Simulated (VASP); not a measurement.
# ZrBr (P-3m1) in VASP: notebook

Runs on ZrBr. Level: r2SCAN. Tasks: single point.

All numbers are computed with VASP 6.6.1; they aren't measurements. Logs are shortened: lines on timing, memory, paths and dates and some standing lists are left out, and cuts for length are marked.

### 1 The structure

Symmetry: P-3m1, No. 164, trigonal system. Conventional cell: a = 3.454 Å, b = 3.454 Å, c = 9.989 Å, α = 90.00°, β = 90.00°, γ = 120.00°. Zr (site symmetry 3m) has 3 Br at 2.78 Å and 3 Zr at 3.17 Å as nearest neighbours. Br (site symmetry 3m) has 3 Zr at 2.78 Å as nearest neighbours.

The cell comes from a database or a generator and needn't be the stable form of this composition.

### 2 Single point, r2SCAN

POSCAR reads:

```
ZrBr
1.0
    3.4543870000      0.0000000000      0.0000000000
   -1.7271935000      2.9915868965      0.0000000000
    0.0000000000      0.0000000000      9.9888640000
Zr Br
2 2
Direct
    0.6666670000      0.3333330000      0.6234830000
    0.3333330000      0.6666670000      0.3765170000
    0.6666670000      0.3333330000      0.1825810000
    0.3333330000      0.6666670000      0.8174190000
```

INCAR.step1 reads:

```
  PREC = Accurate
  ENCUT = 520
  ISMEAR = -1
  SIGMA = 0.25
  LREAL = F
  LASPH = T
  NELM = 80
  NBANDS = 27
  GGA = PE
  ALGO = Normal
  EDIFF = 1E-4
  LWAVE = T
  LCHARG = F
```

INCAR.step2 reads:

```
  PREC = Accurate
  ENCUT = 520
  EDIFF = 1E-7
  ISMEAR = -1
  SIGMA = 0.25
  LREAL = F
  LASPH = T
  NELM = 80
  ALGO = Normal
  ISIF = 2
  LWAVE = F
  LCHARG = F
  METAGGA = R2SCAN
  LMIXTAU = T
  NBANDS = 27
  ISTART = 1
```

KPOINTS reads:

```
Automatic mesh
0
Gamma
  8 8 3
```

Potentials or basis: VASP PAW PBE potentials, release 64 (Zr_sv, Br).

Launch:

```
$ cat potpaw_PBE.64/Zr_sv/POTCAR potpaw_PBE.64/Br/POTCAR > POTCAR
$ cp INCAR.step1 INCAR
$ mpirun -np 1 vasp_std > vasp.out
$ cp INCAR.step2 INCAR
$ mpirun -np 1 vasp_std > vasp.out
```

OUTCAR:

```text
PREC = Accurate
   ENCUT = 520
   EDIFF = 1E-7
   ISMEAR = -1
   LREAL = F
   LASPH = T
   NELM = 80
   ISIF = 2
   METAGGA = R2SCAN
   ISTART = 1

 ion  position               nearest neighbor table
   1  0.667  0.333  0.623-   4 2.78   4 2.78   4 2.78   2 3.17   2 3.17   2 3.17
   2  0.333  0.667  0.377-   3 2.78   3 2.78   3 2.78   1 3.17   1 3.17   1 3.17
   3  0.667  0.333  0.183-   2 2.78   2 2.78   2 2.78
   4  0.333  0.667  0.817-   1 2.78   1 2.78   1 2.78

  LATTYP: Found a hexagonal cell.
 ALAT       =     3.4543870000
 C/A-ratio  =     2.8916458984

  Lattice vectors:

 A1 = (   3.4543870000,   0.0000000000,   0.0000000000)
 A2 = (  -1.7271935000,   2.9915868965,   0.0000000000)
 A3 = (   0.0000000000,   0.0000000000,   9.9888640000)

Analysis of symmetry for initial positions (statically):
=====================================================================
 Subroutine PRICEL returns:
 Original cell was already a primitive cell.

 Routine SETGRP: Setting up the symmetry group for a
 hexagonal supercell.

 Subroutine GETGRP returns: Found 12 space group operations
 (whereof 12 operations were pure point group operations)
 out of a pool of 24 trial point group operations.

The static configuration has the point symmetry D_3d.

Analysis of symmetry for dynamics (positions and initial velocities):
=====================================================================
 Subroutine PRICEL returns:
 Original cell was already a primitive cell.

 Routine SETGRP: Setting up the symmetry group for a
 hexagonal supercell.

 Subroutine GETGRP returns: Found 12 space group operations
 (whereof 12 operations were pure point group operations)
 out of a pool of 24 trial point group operations.

The dynamic configuration has the point symmetry D_3d.

 Subroutine INISYM returns: Found 12 space group operations
 (whereof 12 operations are pure point group operations),
 and found     1 'primitive' translations

----------------------------------------------------------------------------------------

                                     Primitive cell

  volume of cell :     103.2259

  direct lattice vectors                    reciprocal lattice vectors
     3.454387000  0.000000000  0.000000000     0.289486963  0.167135376  0.000000000
    -1.727193500  2.991586896  0.000000000     0.000000000  0.334270751  0.000000000
     0.000000000  0.000000000  9.988864000     0.000000000  0.000000000  0.100111484

  length of vectors
     3.454387000  3.454387000  9.988864000     0.334270751  0.334270751  0.100111484
[... 80 lines left out ...]
   LSORBIT =      F    spin-orbit coupling
   LASPH  =      T    aspherical Exc in radial PAW
   ENCUT  =  520.0 eV  38.22 Ry    6.18 a.u.   6.42  6.42 18.57*2*pi/ulx,y,z
   NELM   =     80;   NELMIN=  2; NELMDL=  0     # of ELM steps
   EDIFF  = 0.1E-06   stopping-criterion for ELM
   LREAL  =      F    real-space projection
   EDIFFG = 0.1E-05   stopping-criterion for IOM
   NSW    =      0    number of steps for IOM
   IBRION =     -1    ionic relax: 0-MD 1-quasi-New 2-CG
   NFREE  =      0    steps in history (QN), initial steepest desc. (CG)
   ISIF   =      2    stress and relaxation
   ISYM   =      2    0-nonsym 1-usesym 2-fastsym
   POTIM  = 0.5000    time-step for ionic-motion
   TEBEG  =    0.0;   TEEND  =   0.0 temperature during run
   PSTRESS=    0.0 pullay stress
   NELECT =      38.0000    total number of electrons
   NUPDOWN=      -1.0000    fix difference up-down
   EMIN   =  10.00;   EMAX   =-10.00  energy-range for DOS
   EFERMI =   0.00;   METHOD = LEGACY
   ISMEAR =    -1;   SIGMA  =   0.25  broadening in eV -4-tet -1-fermi 0-gaus
   EFERMI_NEDOS =   21; number of points for ismear=-14 and -15
   IALGO  =     38    algorithm
   IMIX   =      4    mixing-type and parameters
     AMIX     =   0.40;   BMIX     =  1.00
     AMIX_MAG =   1.60;   BMIX_MAG =  1.00
  volume/ion in A,a.u.               =      25.81       174.15
  Fermi-wavevector in a.u.,A,eV,Ry     =   1.173293  2.217202 18.730002  1.376616
  Thomas-Fermi vector in A             =   2.309708
   LORBIT       =      0    0 simple, 1 ext, 2 COOP (PROOUT), +10 PAW based schemes
   METAGGA = R2SCAN    functional components
   LHFCALC =     F    Hartree Fock is set to
   AEXX    =    0.0000 exact exchange contribution
   IVDW    =     0    specifies the selected vdW correction
   LEPSILON=     F    determine dielectric tensor
   LRPA    =     F    only Hartree local field effects (RPA)
 non-spin polarized calculation
  energy-cutoff  :      520.00
  volume of cell :      103.23
 maximum number of plane-waves:      2805
 NGX is ok and might be reduce to    28
   NGX = 13   NGY = 13   NGZ = 37

 number of electron      38.0000000 magnetization

 Free energy of the ion-electron system (eV)
  ---------------------------------------------------
  ext. energy  EPLUGINS =         0.00000000
  ---------------------------------------------------
  free energy    TOTEN  =       -76.58984952 eV

  energy without entropy =      -76.18306019  energy(sigma->0) =      -76.38645485

 E-fermi :   5.9053     XC(G=0): -10.2924

 val. band max:        5.8069211438   @ k =   0.1250   0.1250   0.3333
 cond. band min:       5.9876841708   @ k =   0.2500  -0.0000   0.3333
 fundamental gap:      0.1807630270
 Fermi energy:         5.9053338772

 k-point     1 :       0.0000    0.0000    0.0000
  band No.  band energies     occupation
      1     -45.0805      2.00000
      2     -45.0000      2.00000
      3     -22.6667      2.00000
      4     -22.2146      2.00000
      5     -22.2146      2.00000
      6     -22.2078      2.00000
[... 709 lines left out ...]
     26      10.1068      0.00000
     27      11.2094      0.00000

 [... further k-points ...]
[... 5 lines left out ...]
  --------------------------------------------------------------------------------------
  -------------------------------------------------------------------------------------
  Total        0.1837299      0.1837299      0.1514604     -0.0000000      0.0000000      0.0000000
  in kB        2.8516863      2.8516863      2.3508283     -0.0000000      0.0000000      0.0000000
  external PRESSURE =       2.6847336 kB  Pullay stress =       0.0000000 kB

 VOLUME and BASIS-vectors are now :
 -----------------------------------------------------------------------------
  energy-cutoff  :      520.00
  volume of cell :      103.23
      direct lattice vectors                 reciprocal lattice vectors
     3.454387000  0.000000000  0.000000000     0.289486963  0.167135376  0.000000000
    -1.727193500  2.991586896  0.000000000     0.000000000  0.334270751  0.000000000
     0.000000000  0.000000000  9.988864000     0.000000000  0.000000000  0.100111484

 POSITION                                       TOTAL-FORCE (eV/Angst)
 -----------------------------------------------------------------------------------
      1.72720      0.99719      6.22789        -0.000000      0.000000      0.164822
     -0.00000      1.99439      3.76098         0.000000     -0.000000     -0.164822
      1.72720      0.99719      1.82378        -0.000000      0.000000      0.025910
     -0.00000      1.99439      8.16509        -0.000000     -0.000000     -0.025910
 -----------------------------------------------------------------------------------
    total drift:                                0.000000      0.000000      0.000000

  FREE ENERGIE OF THE ION-ELECTRON SYSTEM (eV)
  ---------------------------------------------------
  free  energy   TOTEN  =       -76.5898495193 eV

  energy  without entropy=      -76.1830601886  energy(sigma->0) =      -76.38645485
```

OSZICAR.step1:

```text
N       E                     dE             d eps       ncg     rms          rms(c)
DAV:   1     0.336335422563E+03    0.33634E+03   -0.19267E+04  1358   0.132E+03
DAV:   2     0.180136785023E+01   -0.33453E+03   -0.32732E+03  1659   0.355E+02
DAV:   3    -0.237527295976E+02   -0.25554E+02   -0.25255E+02  2176   0.795E+01
DAV:   4    -0.255340041732E+02   -0.17813E+01   -0.17772E+01  1872   0.183E+01
DAV:   5    -0.256231641546E+02   -0.89160E-01   -0.89131E-01  1979   0.307E+00    0.154E+01
DAV:   6    -0.245585263465E+02    0.10646E+01   -0.19599E+00  1456   0.783E+00    0.630E+00
DAV:   7    -0.243287300095E+02    0.22980E+00   -0.10738E+00  1652   0.497E+00    0.130E+00
DAV:   8    -0.243259193824E+02    0.28106E-02   -0.62360E-02  1897   0.170E+00    0.413E-01
DAV:   9    -0.243258529651E+02    0.66417E-04   -0.55749E-03  1648   0.503E-01    0.124E-01
DAV:  10    -0.243259965115E+02   -0.14355E-03   -0.60793E-04  1649   0.148E-01    0.512E-02
DAV:  11    -0.243260240779E+02   -0.27566E-04   -0.46329E-05   850   0.516E-02
   1 F= -.24326024E+02 E0= -.24095110E+02  d E =-.461829E+00
```

Wall time 2.8 min (1 thread of Intel Xeon 6975P-C (Granite Rapids), shared host); peak memory 0.28 GiB.

Results:

* Free energy: -76.5898 eV
* Pressure: 0.3 GPa
* Largest force: 0.165 eV/Å
* Band gap on the k mesh: none (metal or under the smearing width)

Forces in eV/Å, atoms in the order of the input:
```
Zr   0.000  0.000  0.165
Zr   0.000  0.000 -0.165
Br   0.000  0.000  0.026
Br   0.000  0.000 -0.026
```

Levels at points of the mesh, in eV from the Fermi level:
| k point | band 15 | band 16 | band 17 | band 18 | band 19 | band 20 | band 21 | band 22 | band 23 | band 24 |
| --- | --- | --- | --- | --- | --- | --- | --- | --- | --- | --- |
| (0.00, 0.00, 0.00) | -3.03 | -3.03 | -2.73 | -1.42 | 0.70 | 0.70 | 0.93 | 1.11 | 1.11 | 2.94 |
| (0.50, 0.00, 0.00) | -3.96 | -3.83 | -1.66 | -1.32 | -1.31 | 0.84 | 1.47 | 3.38 | 3.57 | 3.90 |

Caveat: the PAW data sets were made with another functional, which shifts forces and pressure a little.

### 3 Single point, r2SCAN

POSCAR is that of step 2.

INCAR.step1 reads:

```
SYSTEM = ZrBr
  ALGO = Normal
  EDIFF = 1E-4
  ENCUT = 520
  GGA = PE
  ISMEAR = -1
  LASPH = .True.
  LCHARG = .False.
  LREAL = .False.
  LWAVE = .True.
  NBANDS = 27
  NELM = 100
  PREC = Accurate
  SIGMA = 0.15
```

INCAR.step2 reads:

```
SYSTEM = ZrBr
  ALGO = Normal
  EDIFF = 1E-6
  ENCUT = 520
  ISIF = 2
  ISMEAR = -1
  ISTART = 1
  LASPH = .True.
  LCHARG = .False.
  LMIXTAU = .True.
  LREAL = .False.
  LWAVE = .False.
  METAGGA = R2SCAN
  NBANDS = 27
  NELM = 100
  PREC = Accurate
  SIGMA = 0.15
```

KPOINTS reads:

```
k-points
0
Gamma
  8 8 3
  0 0 0
```

Potentials or basis: VASP PAW PBE potentials, release 64 (Zr_sv, Br).

Launch:

```
$ cat potpaw_PBE.64/Zr_sv/POTCAR potpaw_PBE.64/Br/POTCAR > POTCAR
$ cp INCAR.step1 INCAR
$ mpirun -np 1 vasp_std > vasp.out
$ cp INCAR.step2 INCAR
$ mpirun -np 1 vasp_std > vasp.out
```

Run time: 2.5 min. Hardware: 1 thread of Intel Xeon 6975P-C (Granite Rapids), shared host; peak memory 0.28 GiB.

It converged, with:

- Free energy: -76.4666 eV
- Pressure: 0.1 GPa
- Largest force: 0.073 eV/Å
- Band gap on the k mesh: none (metal or under the smearing width)

Forces on the atoms (eV/Å):
```
Zr   0.000  0.000  0.073
Zr   0.000  0.000 -0.073
Br   0.000  0.000  0.006
Br   0.000  0.000 -0.006
```

Levels at points of the mesh, in eV from the Fermi level:
| k point | band 17 | band 18 | band 19 | band 20 | band 21 | band 22 |
| --- | --- | --- | --- | --- | --- | --- |
| (0.00, 0.00, 0.00) | -2.76 | -1.46 | 0.65 | 0.65 | 0.89 | 1.06 |
| (0.50, 0.00, 0.00) | -1.70 | -1.36 | -1.34 | 0.80 | 1.43 | 3.33 |

Caveat: the PAW data sets were made with another functional, which shifts forces and pressure a little.

### 4 Single point, r2SCAN

POSCAR is that of step 3.

INCAR.step1 reads:

```
SYSTEM = ZrBr
PREC = Accurate
ENCUT = 520
ISMEAR = -1
SIGMA = 0.1
LREAL = .False.
LASPH = .True.
NELM = 80
NBANDS = 27
GGA = PE
ALGO = Normal
EDIFF = 1E-4
LWAVE = .True.
LCHARG = .False.
```

INCAR.step2 reads:

```
SYSTEM = ZrBr
PREC = Accurate
ENCUT = 520
EDIFF = 1E-6
ISMEAR = -1
SIGMA = 0.1
LREAL = .False.
LASPH = .True.
NELM = 80
ALGO = Normal
ISIF = 2
LWAVE = .False.
LCHARG = .False.
METAGGA = R2SCAN
LMIXTAU = .True.
NBANDS = 27
ISTART = 1
```

KPOINTS reads:

```
Automatic mesh
0
Gamma
  8 8 3
  0 0 0
```

Launch:

```
$ cat potpaw_PBE.64/Zr_sv/POTCAR potpaw_PBE.64/Br/POTCAR > POTCAR
$ cp INCAR.step1 INCAR
$ mpirun -np 1 vasp_std > vasp.out
$ cp INCAR.step2 INCAR
$ mpirun -np 1 vasp_std > vasp.out
```

Wall time 2.6 min (1 thread of Intel Xeon 6975P-C (Granite Rapids), shared host); peak memory 0.28 GiB.

Results (log left out):

```
Free energy            : -76.4290 eV
Pressure               : 0.0 GPa
Largest force          : 0.045 eV/Å
Band gap on the k mesh : none (metal or under the smearing width)
```

Forces in eV/Å, atoms in the order of the input:
```
Zr   0.000  0.000  0.045
Zr   0.000  0.000 -0.045
Br   0.000  0.000  0.001
Br   0.000  0.000 -0.001
```

Levels at points of the mesh, in eV from the Fermi level:
| k point | band 16 | band 17 | band 18 | band 19 | band 20 | band 21 | band 22 | band 23 |
| --- | --- | --- | --- | --- | --- | --- | --- | --- |
| (0.00, 0.00, 0.00) | -3.12 | -2.79 | -1.49 | 0.62 | 0.62 | 0.86 | 1.04 | 1.04 |
| (0.50, 0.00, 0.00) | -3.91 | -1.73 | -1.39 | -1.37 | 0.77 | 1.40 | 3.30 | 3.49 |

Caveat: the PAW data sets were made with another functional, which shifts forces and pressure a little.

### 5 The runs side by side

| smearing | gap on the mesh (eV) | pressure (GPa) | largest force (eV/Å) |
| --- | --- | --- | --- |
| fermi-dirac 0.25 eV | none | 0.3 | 0.16 |
| fermi-dirac 0.15 eV | none | 0.1 | 0.07 |
| fermi-dirac 0.1 eV | none | 0.0 | 0.04 |

Alike in all rows: task single point; level r2SCAN; potentials or basis VASP PAW PBE potentials, release 64 (Zr_sv, Br); no spin polarisation; cell as given; k mesh 8 × 8 × 3; cutoff (eV) 520.

Every run on the cell as given and a fine mesh finds a metal.

Caveats: the PAW data sets were made with another functional, which shifts forces and pressure a little.

Total energies depend on the potentials used, so only differences within one code and one set of settings carry meaning.
